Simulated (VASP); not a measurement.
# Si (P6_3/mmc) in VASP: a series of runs, part 2 of 3

VASP 6.6.1. Earlier steps stand in the parts before.

### Step 3. Single point, PBEsol

This run uses another cell than the first one, of 19.32 Å³/atom, 1.021 times its volume.

Contents of INCAR:

```
ALGO     = Normal         # electronic algorithm
EDIFF    = 1E-6           # SCF threshold, eV
ENCUT    = 520            # plane-wave cutoff, eV
GGA      = PS             # functional
ISIF     = 2              # what is computed and relaxed
ISMEAR   = -1             # smearing method
LASPH    = True           # aspherical terms in the spheres
LCHARG   = False          # write CHGCAR
LREAL    = False          # projectors in reciprocal space
LWAVE    = False          # write WAVECAR
NBANDS   = 16             # bands
NELM     = 100            # most SCF steps
PREC     = Accurate       # precision mode
SIGMA    = 0.1            # smearing width, eV
```

Contents of KPOINTS:

```
k-points
0
Gamma
  7 7 4
```

Contents of POSCAR:

```
Si
1.0
    3.7795360984      0.0000000000      0.0000000000
   -1.8897685424      3.2731744218      0.0000000000
    0.0000000000      0.0000000000      6.2470355354
Si
4
Direct
    0.3333333333      0.6666666667      0.0630090000
    0.6666666667      0.3333333333      0.5630100000
    0.3333333333      0.6666666667      0.4369910000
    0.6666666667      0.3333333333      0.9369900000
```

Potentials or basis: VASP PAW PBE potentials, release 64 (Si).

Run with:

```console
> cat potpaw_PBE.64/Si/POTCAR > POTCAR
> mpirun -np 1 vasp_std > vasp.out
```

OUTCAR:

```text
EDIFF = 1E-6
   ENCUT = 520
   GGA = PS
   ISIF = 2
   ISMEAR = -1
   LASPH = True
   LREAL = False
   NELM = 100
   PREC = Accurate

 ion  position               nearest neighbor table
   1  0.333  0.667  0.063-   4 2.32   4 2.32   4 2.32   3 2.34
   2  0.667  0.333  0.563-   3 2.32   3 2.32   3 2.32   4 2.34
   3  0.333  0.667  0.437-   2 2.32   2 2.32   2 2.32   1 2.34
   4  0.667  0.333  0.937-   1 2.32   1 2.32   1 2.32   2 2.34

  LATTYP: Found a hexagonal cell.
 ALAT       =     3.7795360984
 C/A-ratio  =     1.6528577510

  Lattice vectors:

 A1 = (   3.7795360984,   0.0000000000,   0.0000000000)
 A2 = (  -1.8897685424,   3.2731744218,   0.0000000000)
 A3 = (   0.0000000000,   0.0000000000,   6.2470355354)

Analysis of symmetry for initial positions (statically):
=====================================================================
 Subroutine PRICEL returns:
 Original cell was already a primitive cell.

 Routine SETGRP: Setting up the symmetry group for a
 hexagonal supercell.

 Subroutine GETGRP returns: Found 24 space group operations
 (whereof 12 operations were pure point group operations)
 out of a pool of 24 trial point group operations.

The static configuration has the point symmetry D_3d.
 The point group associated with its full space group is D_6h.

Analysis of symmetry for dynamics (positions and initial velocities):
=====================================================================
 Subroutine PRICEL returns:
 Original cell was already a primitive cell.

 Routine SETGRP: Setting up the symmetry group for a
 hexagonal supercell.

[... 122 lines left out ...]
   EFERMI =   0.00;   METHOD = LEGACY
   ISMEAR =    -1;   SIGMA  =   0.10  broadening in eV -4-tet -1-fermi 0-gaus
   EFERMI_NEDOS =   21; number of points for ismear=-14 and -15
   IALGO  =     38    algorithm
   IMIX   =      4    mixing-type and parameters
     AMIX     =   0.40;   BMIX     =  1.00
     AMIX_MAG =   1.60;   BMIX_MAG =  1.00
  volume/ion in A,a.u.               =      19.32       130.38
  Fermi-wavevector in a.u.,A,eV,Ry     =   0.968473  1.830149 12.761454  0.937940
  Thomas-Fermi vector in A             =   2.098446
   LORBIT       =      0    0 simple, 1 ext, 2 COOP (PROOUT), +10 PAW based schemes
   GGA     = PS    functional components
   LHFCALC =     F    Hartree Fock is set to
   AEXX    =    0.0000 exact exchange contribution
   IVDW    =     0    specifies the selected vdW correction
   LEPSILON=     F    determine dielectric tensor
   LRPA    =     F    only Hartree local field effects (RPA)
 non-spin polarized calculation
  energy-cutoff  :      520.00
  volume of cell :       77.28
 maximum number of plane-waves:      2096
   NGX = 15   NGY = 15   NGZ = 23

 number of electron      15.9999998 magnetization

 Free energy of the ion-electron system (eV)
  ---------------------------------------------------
  ext. energy  EPLUGINS =         0.00000000
  ---------------------------------------------------
  free energy    TOTEN  =       -22.90605000 eV

  energy without entropy =      -22.90040409  energy(sigma->0) =      -22.90322704

 E-fermi :   6.4881     XC(G=0):  -9.6861

 val. band max:        6.4350771860   @ k =   0.0000   0.0000   0.0000
 cond. band min:       6.7088697134   @ k =   0.4286   0.0000   0.0000
 fundamental gap:      0.2737925274
 Fermi energy:         6.4880629272

 k-point     1 :       0.0000    0.0000    0.0000
  band No.  band energies     occupation
      1      -6.0994      2.00000
      2      -3.6945      2.00000
      3      -1.0526      2.00000
      4       4.8412      2.00000
      5       4.8412      2.00000
      6       6.0530      1.97453
[... 433 lines left out ...]
      3      -0.8969      2.00000
      4      -0.8968      2.00000
      5       1.9052      2.00000
      6       1.9053      2.00000
[... 8 lines left out ...]
     15      12.2681      0.00000
     16      12.2682      0.00000

------------------------ aborting loop because EDIFF is reached ----------------------------------------

  FORCE on cell =-STRESS in cart. coord.  units (eV):
  Direction    XX          YY          ZZ          XY          YZ          ZX
  --------------------------------------------------------------------------------------
  -------------------------------------------------------------------------------------
  Total        1.8396297      1.8396299      1.7867321     -0.0000003      0.0000000      0.0000000
  in kB       38.1381288     38.1381322     37.0414856     -0.0000057      0.0000000      0.0000000
  external PRESSURE =      37.7725822 kB  Pullay stress =       0.0000000 kB

 VOLUME and BASIS-vectors are now :
 -----------------------------------------------------------------------------
  energy-cutoff  :      520.00
  volume of cell :       77.28
      direct lattice vectors                 reciprocal lattice vectors
     3.779536098  0.000000000  0.000000000     0.264582736  0.152756947  0.000000000
    -1.889768542  3.273174422  0.000000000     0.000000000  0.305513814  0.000000000
     0.000000000  0.000000000  6.247035535     0.000000000  0.000000000  0.160075926

 POSITION                                       TOTAL-FORCE (eV/Angst)
 -----------------------------------------------------------------------------------
     -0.00000      2.18212      0.39362         0.000000     -0.000000      0.012322
      1.88977      1.09106      3.51714        -0.000000      0.000000      0.012322
     -0.00000      2.18212      2.72990         0.000000     -0.000000     -0.012322
      1.88977      1.09106      5.85341        -0.000000      0.000000     -0.012322
 -----------------------------------------------------------------------------------
    total drift:                               -0.000000      0.000000     -0.000305

  FREE ENERGIE OF THE ION-ELECTRON SYSTEM (eV)
  ---------------------------------------------------
  free  energy   TOTEN  =       -22.9060499984 eV

  energy  without entropy=      -22.9004040914  energy(sigma->0) =      -22.90322704
```

OSZICAR:

```text
N       E                     dE             d eps       ncg     rms          rms(c)
DAV:   1     0.245562495747E+02    0.24556E+02   -0.60132E+03   768   0.821E+02
DAV:   2    -0.215748518579E+02   -0.46131E+02   -0.42029E+02  1032   0.122E+02
DAV:   3    -0.233813262811E+02   -0.18065E+01   -0.17924E+01  1072   0.224E+01
DAV:   4    -0.234014201310E+02   -0.20094E-01   -0.20091E-01   952   0.301E+00
DAV:   5    -0.234017576910E+02   -0.33756E-03   -0.33755E-03  1088   0.369E-01    0.736E+00
DAV:   6    -0.230570089121E+02    0.34475E+00   -0.13090E-01   864   0.171E+00    0.442E+00
DAV:   7    -0.229050153915E+02    0.15199E+00   -0.24939E-01   944   0.243E+00    0.280E-01
DAV:   8    -0.229058734607E+02   -0.85807E-03   -0.19359E-02   928   0.717E-01    0.108E-01
DAV:   9    -0.229059879234E+02   -0.11446E-03   -0.52475E-04   992   0.131E-01    0.848E-02
DAV:  10    -0.229060513006E+02   -0.63377E-04   -0.11769E-04   896   0.541E-02    0.275E-02
DAV:  11    -0.229060494704E+02    0.18301E-05   -0.36977E-06  1048   0.105E-02    0.807E-03
DAV:  12    -0.229060499984E+02   -0.52791E-06   -0.52849E-07   608   0.404E-03
   1 F= -.22906050E+02 E0= -.22903227E+02  d E =-.564591E-02
```

stdout:

```text
POSCAR found type information on POSCAR Si
 POSCAR found :  1 types and       4 ions
 scaLAPACK will be used
 -----------------------------------------------------------------------------
|                                                                             |
|                                                                             |
|     You enforced a specific xc type in the INCAR file but a different       |
|     I HOPE YOU KNOW WHAT YOU ARE DOING!                                     |
|                                                                             |
 -----------------------------------------------------------------------------

 LDA part: xc-table for (Slater+PW92), standard interpolation
 POSCAR, INCAR and KPOINTS ok, starting setup
 FFT: planning ... GRIDC
 FFT: planning ... GRID_SOFT
 FFT: planning ... GRID
 WAVECAR not read
 entering main loop
```

Wall time 41 s (1 thread of Intel Xeon 8259CL, shared host); peak memory 0.18 GiB.

What came out:

```
Free energy            : -22.9060 eV
Pressure               : 3.8 GPa
Largest force          : 0.012 eV/Å
Band gap on the k mesh : 0.27 eV, indirect (least direct gap 1.06 eV)
```

Forces in eV/Å, atoms in the order of the input:
```
Si   0.000  0.000  0.012
Si   0.000  0.000  0.012
Si   0.000  0.000 -0.012
Si   0.000  0.000 -0.012
```

Stress tensor (GPa, compression positive):
```
3.81 0.00 0.00
0.00 3.81 0.00
0.00 0.00 3.70
```

Caveat: the PAW data sets were made with another functional, which shifts forces and pressure a little; an odd mesh through Γ misses points on the zone boundary, where band edges often lie.

### Step 4. Single point, PBEsol

This run uses another cell than the first one, of 19.72 Å³/atom, 1.043 times its volume.

Contents of INCAR:

```
SYSTEM = Si
PREC = Accurate
ENCUT = 520
EDIFF = 1E-7
ISMEAR = -1
SIGMA = 0.1
LREAL = .False.
LASPH = .True.
NELM = 100
ALGO = Normal
ISIF = 2
LWAVE = .False.
LCHARG = .False.
GGA = PS
NBANDS = 16
```

Contents of KPOINTS:

```
Automatic mesh
0
Gamma
  7 7 4
  0 0 0
```

Contents of POSCAR:

```
Si
1.0
    3.8056026883      0.0000000000      0.0000000000
   -1.9028018408      3.2957487518      0.0000000000
    0.0000000000      0.0000000000      6.2901199006
Si
4
Direct
    0.3333333333      0.6666666667      0.0630090000
    0.6666666667      0.3333333333      0.5630100000
    0.3333333333      0.6666666667      0.4369910000
    0.6666666667      0.3333333333      0.9369900000
```

Run with:

```console
> cat potpaw_PBE.64/Si/POTCAR > POTCAR
> mpirun -np 1 vasp_std > vasp.out
```

Wall time 47 s (1 thread of Intel Xeon 8259CL, shared host); peak memory 0.18 GiB.

Results (log left out):

| Item | Value |
| --- | --- |
| Free energy | -22.9330 eV |
| Pressure | 1.6 GPa |
| Band gap on the k mesh | 0.32 eV, indirect (least direct gap 1.00 eV) |

Forces on the atoms (eV/Å):
```
Si   0.000  0.000  0.003
Si   0.000  0.000  0.003
Si   0.000  0.000 -0.003
Si   0.000  0.000 -0.003
```

Stress tensor (GPa, compression positive):
```
1.66 0.00 0.00
0.00 1.66 0.00
0.00 0.00 1.54
```

Levels at points of the mesh, in eV from the valence-band top:
```
           k point  band 5  band 6  band 7  band 8  band 9  band 10  band 11  band 12
(0.00, 0.00, 0.00)   -1.56   -0.37    0.00    0.00    1.00     1.93     1.93     2.32
(0.00, 0.00, 0.50)   -0.96   -0.96   -0.96   -0.96    1.79     1.79     2.92     2.92
```

Caveat: the PAW data sets were made with another functional, which shifts forces and pressure a little; an odd mesh through Γ misses points on the zone boundary, where band edges often lie. PBEsol gaps usually lie below the measured ones, often by a third to a half.

[end of part 2 of 3]
